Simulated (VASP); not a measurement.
# YBRh3 (Pm-3m) in VASP: relaxation of the atoms with r2SCAN

Aim: the relaxation of the atoms of YBRh3 with r2SCAN.

All numbers are computed with VASP 6.6.1; they aren't measurements. Logs are shortened: lines on timing, memory, paths and dates and some standing lists are left out, and cuts for length are marked.

## Step 1: The cell of the first run

Symmetry: Pm-3m, No. 221, cubic system. The conventional cell has a = 4.231 Å, b = 4.231 Å, c = 4.231 Å, α = 90.00°, β = 90.00°, γ = 90.00°. Within 3.9 Å of Y (site symmetry m-3m) lie 12 Rh at 2.99 Å and 8 B at 3.66 Å. Within 2.8 Å of B (site symmetry m-3m) lie 6 Rh at 2.12 Å. Rh (site symmetry 4/mmm) has 2 B at 2.12 Å within 2.8 Å.

## Step 2: Relaxation of the atoms, r2SCAN

Input file POSCAR:

```
YBRh3
1.0
    4.2313683600      0.0000000000      0.0000000000
    0.0000000000      4.2313683600      0.0000000000
    0.0000000000      0.0000000000      4.2313683600
Y B Rh
1 1 3
Direct
    0.0000000000      0.0000000000      0.0000000000
    0.5000000000      0.5000000000      0.5000000000
    0.0000000000      0.5000000000      0.5000000000
    0.5000000000      0.0000000000      0.5000000000
    0.5000000000      0.5000000000      0.0000000000
```

Input file INCAR.step1:

```
SYSTEM = YBRh3
ALGO = Normal
EDIFF = 1E-4
ENCUT = 520
GGA = PE
ISMEAR = -1
KPAR = 4
LASPH = .True.
LCHARG = .False.
LREAL = .False.
LWAVE = .True.
NELM = 80
PREC = Accurate
SIGMA = 0.1
```

Input file INCAR.step2:

```
SYSTEM = YBRh3
ALGO = Normal
EDIFF = 1E-6
EDIFFG = -0.01
ENCUT = 520
IBRION = 2
ISIF = 2
ISMEAR = -1
ISTART = 1
KPAR = 4
LASPH = .True.
LCHARG = .False.
LMIXTAU = .True.
LREAL = .False.
LWAVE = .False.
METAGGA = R2SCAN
NELM = 80
NSW = 50
PREC = Accurate
SIGMA = 0.1
```

Input file KPOINTS:

```
k-points
0
Gamma
  8 8 8
  0 0 0
```

Potentials or basis: VASP PAW PBE potentials, release 64 (Y_sv, B, Rh_pv).

Started as:

```bash
> cat potpaw_PBE.64/Y_sv/POTCAR potpaw_PBE.64/B/POTCAR potpaw_PBE.64/Rh_pv/POTCAR > POTCAR
> cp INCAR.step1 INCAR
> mpirun -np 4 vasp_std > vasp.out
> cp INCAR.step2 INCAR
> mpirun -np 4 vasp_std > vasp.out
```

OUTCAR:

```text
SYSTEM = YBRh3
   EDIFF = 1E-6
   EDIFFG = -0.01
   ENCUT = 520
   IBRION = 2
   ISIF = 2
   ISMEAR = -1
   ISTART = 1
   LASPH = .True.
   LREAL = .False.
   METAGGA = R2SCAN
   NELM = 80
   NSW = 50
   PREC = Accurate

 ion  position               nearest neighbor table
   1  0.000  0.000  0.000-   3 2.99   4 2.99   5 2.99   3 2.99   4 2.99   3 2.99   5 2.99   3 2.99
                             4 2.99   5 2.99   4 2.99   5 2.99
   2  0.500  0.500  0.500-   3 2.12   4 2.12   5 2.12   5 2.12   4 2.12   3 2.12
   3  0.000  0.500  0.500-   2 2.12   2 2.12   4 2.99   5 2.99   1 2.99   5 2.99   1 2.99   4 2.99
                             1 2.99   1 2.99   4 2.99   5 2.99   5 2.99   4 2.99
   4  0.500  0.000  0.500-   2 2.12   2 2.12   3 2.99   5 2.99   1 2.99   5 2.99   1 2.99   3 2.99
                             5 2.99   5 2.99   1 2.99   3 2.99   1 2.99   3 2.99
   5  0.500  0.500  0.000-   2 2.12   2 2.12   3 2.99   4 2.99   1 2.99   3 2.99   4 2.99   1 2.99
                             4 2.99   4 2.99   1 2.99   3 2.99   3 2.99   1 2.99

  LATTYP: Found a simple cubic cell.
 ALAT       =     4.2313683600

  Lattice vectors:

 A1 = (   4.2313683600,   0.0000000000,   0.0000000000)
 A2 = (   0.0000000000,   4.2313683600,   0.0000000000)
 A3 = (   0.0000000000,   0.0000000000,   4.2313683600)

Analysis of symmetry for initial positions (statically):
=====================================================================
 Subroutine PRICEL returns:
 Original cell was already a primitive cell.

 Routine SETGRP: Setting up the symmetry group for a
 simple cubic supercell.

 Subroutine GETGRP returns: Found 48 space group operations
 (whereof 48 operations were pure point group operations)
 out of a pool of 48 trial point group operations.

The static configuration has the point symmetry O_h .

Analysis of symmetry for dynamics (positions and initial velocities):
=====================================================================
 Subroutine PRICEL returns:
 Original cell was already a primitive cell.

 Routine SETGRP: Setting up the symmetry group for a
 simple cubic supercell.

 Subroutine GETGRP returns: Found 48 space group operations
 (whereof 48 operations were pure point group operations)
 out of a pool of 48 trial point group operations.

The dynamic configuration has the point symmetry O_h .

 Subroutine INISYM returns: Found 48 space group operations
 (whereof 48 operations are pure point group operations),
 and found     1 'primitive' translations

----------------------------------------------------------------------------------------

                                     Primitive cell

  volume of cell :      75.7604

  direct lattice vectors                    reciprocal lattice vectors
     4.231368360  0.000000000  0.000000000     0.236330169  0.000000000  0.000000000
     0.000000000  4.231368360  0.000000000     0.000000000  0.236330169  0.000000000
     0.000000000  0.000000000  4.231368360     0.000000000  0.000000000  0.236330169

  length of vectors
     4.231368360  4.231368360  4.231368360     0.236330169  0.236330169  0.236330169

  position of ions in fractional coordinates (direct lattice)
     0.000000000  0.000000000  0.000000000
     0.500000000  0.500000000  0.500000000
     0.000000000  0.500000000  0.500000000
     0.500000000  0.000000000  0.500000000
     0.500000000  0.500000000  0.000000000

  ion indices of the primitive-cell ions
   primitive index   ion index
                 1           1
                 2           2
                 3           3
                 4           4
                 5           5

----------------------------------------------------------------------------------------

 KPOINTS: k-points

Automatic generation of k-mesh.
 Grid dimensions read from file:
 generate k-points for:    8    8    8

 Generating k-lattice:

  Cartesian coordinates                     Fractional coordinates (reciprocal lattice)
     0.029541271  0.000000000  0.000000000     0.125000000  0.000000000  0.000000000
     0.000000000  0.029541271  0.000000000     0.000000000  0.125000000  0.000000000
     0.000000000  0.000000000  0.029541271     0.000000000  0.000000000  0.125000000

  Length of vectors
     0.029541271  0.029541271  0.029541271

  Shift w.r.t. Gamma in fractional coordinates (k-lattice)
     0.000000000  0.000000000  0.000000000

 Subroutine IBZKPT returns following result:
 ===========================================

 Found     35 irreducible k-points:

 Following reciprocal coordinates:
            Coordinates               Weight
  0.000000  0.000000  0.000000      1.000000
  0.125000  0.000000  0.000000      6.000000
  0.250000  0.000000  0.000000      6.000000
  0.375000  0.000000  0.000000      6.000000
  0.500000  0.000000  0.000000      3.000000
  0.125000  0.125000  0.000000     12.000000
[... 16 lines left out ...]
  0.375000  0.375000  0.125000     24.000000
  0.500000  0.375000  0.125000     24.000000
 [... further k-points ...]
   k-points           NKPTS =     35   k-points in BZ     NKDIM =     35   number of bands    NBANDS=     35
   number of dos      NEDOS =    301   number of ions     NIONS =      5
   total plane-waves  NPLWV =  32768
   dimension x,y,z NGX =    32 NGY =   32 NGZ =   32
   dimension x,y,z NGXF=    64 NGYF=   64 NGZF=   64
   ions per type =               1   1   3
   NGX,Y,Z   is equivalent  to a cutoff of  12.57, 12.57, 12.57 a.u.
   NGXF,Y,Z  is equivalent  to a cutoff of  25.14, 25.14, 25.14 a.u.
 SYSTEM =  YBRh3
   PREC   = accura    normal or accurate (medium, high low for compatibility)
   ISTART =      1    job   : 0-new  1-cont  2-samecut
   ICHARG =      0    charge: 1-file 2-atom 10-const
   ISPIN  =      1    spin polarized calculation?
   LNONCOLLINEAR =      F non collinear calculations
   LSORBIT =      F    spin-orbit coupling
   LASPH  =      T    aspherical Exc in radial PAW
   ENCUT  =  520.0 eV  38.22 Ry    6.18 a.u.   7.87  7.87  7.87*2*pi/ulx,y,z
   NELM   =     80;   NELMIN=  2; NELMDL=  0     # of ELM steps
   EDIFF  = 0.1E-05   stopping-criterion for ELM
   LREAL  =      F    real-space projection
   EDIFFG = -.1E-01   stopping-criterion for IOM
   NSW    =     50    number of steps for IOM
   IBRION =      2    ionic relax: 0-MD 1-quasi-New 2-CG
   NFREE  =      1    steps in history (QN), initial steepest desc. (CG)
   ISIF   =      2    stress and relaxation
   ISYM   =      2    0-nonsym 1-usesym 2-fastsym
   POTIM  = 0.5000    time-step for ionic-motion
   TEBEG  =    0.0;   TEEND  =   0.0 temperature during run
   PSTRESS=    0.0 pullay stress
   NELECT =      59.0000    total number of electrons
   NUPDOWN=      -1.0000    fix difference up-down
   EMIN   =  10.00;   EMAX   =-10.00  energy-range for DOS
   EFERMI =   0.00;   METHOD = LEGACY
   ISMEAR =    -1;   SIGMA  =   0.10  broadening in eV -4-tet -1-fermi 0-gaus
   EFERMI_NEDOS =   21; number of points for ismear=-14 and -15
   IALGO  =     38    algorithm
   IMIX   =      4    mixing-type and parameters
     AMIX     =   0.40;   BMIX     =  1.00
     AMIX_MAG =   1.60;   BMIX_MAG =  1.00
  volume/ion in A,a.u.               =      15.15       102.25
  Fermi-wavevector in a.u.,A,eV,Ry     =   1.506184  2.846275 30.866040  2.268590
  Thomas-Fermi vector in A             =   2.616935
   LORBIT       =      0    0 simple, 1 ext, 2 COOP (PROOUT), +10 PAW based schemes
   METAGGA = R2SCAN    functional components
   LHFCALC =     F    Hartree Fock is set to
   AEXX    =    0.0000 exact exchange contribution
   IVDW    =     0    specifies the selected vdW correction
   LEPSILON=     F    determine dielectric tensor
   LRPA    =     F    only Hartree local field effects (RPA)
 conjugate gradient relaxation of ions
 non-spin polarized calculation
  energy-cutoff  :      520.00
  volume of cell :       75.76
 maximum number of plane-waves:      2064
 NGX is ok and might be reduce to    32
   NGX = 15   NGY = 15   NGZ = 15

 number of electron      58.9999959 magnetization

 Free energy of the ion-electron system (eV)
  ---------------------------------------------------
  ext. energy  EPLUGINS =         0.00000000
  ---------------------------------------------------
  free energy    TOTEN  =      -104.20809050 eV

  energy without entropy =     -104.10361949  energy(sigma->0) =     -104.15585500

 E-fermi :   7.8636     XC(G=0): -13.4018

 val. band max:        7.8614013614   @ k =   0.3750   0.3750   0.2500
 cond. band min:       7.8644053115   @ k =   0.5000   0.5000   0.3750
 fundamental gap:      0.0030039501
 Fermi energy:         7.8635908970

 k-point     1 :       0.0000    0.0000    0.0000
  band No.  band energies     occupation
      1     -39.8881      2.00000
      2     -39.8881      2.00000
      3     -39.8881      2.00000
      4     -39.4167      2.00000
      5     -39.4167      2.00000
      6     -39.4167      2.00000
[... 27 lines left out ...]
     34      11.6923      0.00000
     35      13.9125      0.00000

 k-point     2 :       0.1250    0.0000    0.0000
  band No.  band energies     occupation
      1     -39.8867      2.00000
      2     -39.8867      2.00000
      3     -39.8853      2.00000
      4     -39.4205      2.00000
      5     -39.4172      2.00000
      6     -39.4172      2.00000
[... 27 lines left out ...]
     34      11.9119      0.00000
     35      13.3217      0.00000

 k-point     3 :       0.2500    0.0000    0.0000
  band No.  band energies     occupation
      1     -39.8832      2.00000
      2     -39.8832      2.00000
      3     -39.8784      2.00000
      4     -39.4299      2.00000
      5     -39.4189      2.00000
      6     -39.4189      2.00000
[... 27 lines left out ...]
     34      12.2808      0.00000
     35      12.4548      0.00000

 k-point     4 :       0.3750    0.0000    0.0000
  band No.  band energies     occupation
      1     -39.8797      2.00000
      2     -39.8797      2.00000
      3     -39.8711      2.00000
      4     -39.4395      2.00000
      5     -39.4215      2.00000
      6     -39.4215      2.00000
[... 27 lines left out ...]
     34      11.9391      0.00000
     35      11.9391      0.00000

 k-point     5 :       0.5000    0.0000    0.0000
  band No.  band energies     occupation
      1     -39.8782      2.00000
      2     -39.8782      2.00000
      3     -39.8680      2.00000
      4     -39.4435      2.00000
      5     -39.4228      2.00000
      6     -39.4228      2.00000
[... 638 lines left out ...]
 k-point    22 :       0.5000    0.2500    0.1250
  band No.  band energies     occupation
      1     -39.9525      2.00000
      2     -39.8531      2.00000
      3     -39.8067      2.00000
      4     -39.4839      2.00000
      5     -39.4538      2.00000
      6     -39.4401      2.00000
[... 27 lines left out ...]
     34      11.2688      0.00000
     35      11.7075      0.00000

 k-point    23 :       0.3750    0.3750    0.1250
  band No.  band energies     occupation
      1     -39.9646      2.00000
      2     -39.8503      2.00000
      3     -39.7940      2.00000
      4     -39.4946      2.00000
      5     -39.4507      2.00000
      6     -39.4497      2.00000
[... 27 lines left out ...]
     34      11.2599      0.00000
     35      11.3333      0.00000

 k-point    24 :       0.5000    0.3750    0.1250
  band No.  band energies     occupation
      1     -39.9702      2.00000
      2     -39.8488      2.00000
      3     -39.7867      2.00000
      4     -39.5004      2.00000
      5     -39.4540      2.00000
      6     -39.4501      2.00000
[... 27 lines left out ...]
     34      11.1977      0.00000
     35      11.2951      0.00000

 [... further k-points ...]

------------------------ aborting loop because EDIFF is reached ----------------------------------------

  FORCE on cell =-STRESS in cart. coord.  units (eV):
  Direction    XX          YY          ZZ          XY          YZ          ZX
  --------------------------------------------------------------------------------------
  -------------------------------------------------------------------------------------
  Total       -3.1598157     -3.1598157     -3.1598157     -0.0000000     -0.0000000     -0.0000000
  in kB      -66.8235933    -66.8235933    -66.8235933     -0.0000000     -0.0000000     -0.0000000
  external PRESSURE =     -66.8235933 kB  Pullay stress =       0.0000000 kB

 VOLUME and BASIS-vectors are now :
 -----------------------------------------------------------------------------
  energy-cutoff  :      520.00
  volume of cell :       75.76
      direct lattice vectors                 reciprocal lattice vectors
     4.231368360  0.000000000  0.000000000     0.236330169  0.000000000  0.000000000
     0.000000000  4.231368360  0.000000000     0.000000000  0.236330169  0.000000000
     0.000000000  0.000000000  4.231368360     0.000000000  0.000000000  0.236330169

 POSITION                                       TOTAL-FORCE (eV/Angst)
 -----------------------------------------------------------------------------------
      0.00000      0.00000      0.00000         0.000000      0.000000      0.000000
      2.11568      2.11568      2.11568         0.000000      0.000000      0.000000
      0.00000      2.11568      2.11568         0.000000      0.000000      0.000000
      2.11568      0.00000      2.11568         0.000000      0.000000      0.000000
      2.11568      2.11568      0.00000         0.000000      0.000000      0.000000
 -----------------------------------------------------------------------------------
    total drift:                                0.000000     -0.000000     -0.000000

  FREE ENERGIE OF THE ION-ELECTRON SYSTEM (eV)
  ---------------------------------------------------
  free  energy   TOTEN  =      -104.2080905026 eV

  energy  without entropy=     -104.1036194938  energy(sigma->0) =     -104.15585500

 reached required accuracy - stopping structural energy minimisation
```

Run time: 68 s. Hardware: 4 MPI ranks of AMD EPYC 7R13 (Zen 3), shared host; peak memory 0.23 GiB.

What came out:

```
Free energy             : -104.2081 eV
Pressure after relaxing : -6.7 GPa
Band gap on the k mesh  : zero (an odd number of electrons rules out a gap without spin polarisation)
```

Final structure:
```
CELL_PARAMETERS angstrom
4.23137 0.00000 0.00000
0.00000 4.23137 0.00000
0.00000 0.00000 4.23137
ATOMIC_POSITIONS crystal
Y 0.00000 0.00000 0.00000
B 0.50000 0.50000 0.50000
Rh 0.00000 0.50000 0.50000
Rh 0.50000 0.00000 0.50000
Rh 0.50000 0.50000 0.00000
```

Levels at points of the mesh, in eV from the Fermi level:
| k point | band 26 | band 27 | band 28 | band 29 | band 30 | band 31 | band 32 | band 33 |
| --- | --- | --- | --- | --- | --- | --- | --- | --- |
| (0.00, 0.00, 0.00) | -0.66 | -0.66 | -0.66 | 0.24 | 0.29 | 0.29 | 0.29 | 3.83 |
| (0.50, 0.00, 0.00) | -1.43 | -1.21 | -1.21 | -0.75 | 0.30 | 1.94 | 1.94 | 3.35 |
| (0.50, 0.50, 0.00) | -2.21 | -1.39 | -1.09 | -0.96 | -0.44 | 1.53 | 1.53 | 3.32 |
| (0.50, 0.50, 0.50) | -1.31 | 0.11 | 0.11 | 0.11 | 1.49 | 1.49 | 1.49 | 2.27 |

Caveat: the relaxation stopped at its first step, so nothing moved; the PAW data sets were made with another functional, which shifts forces and pressure a little.
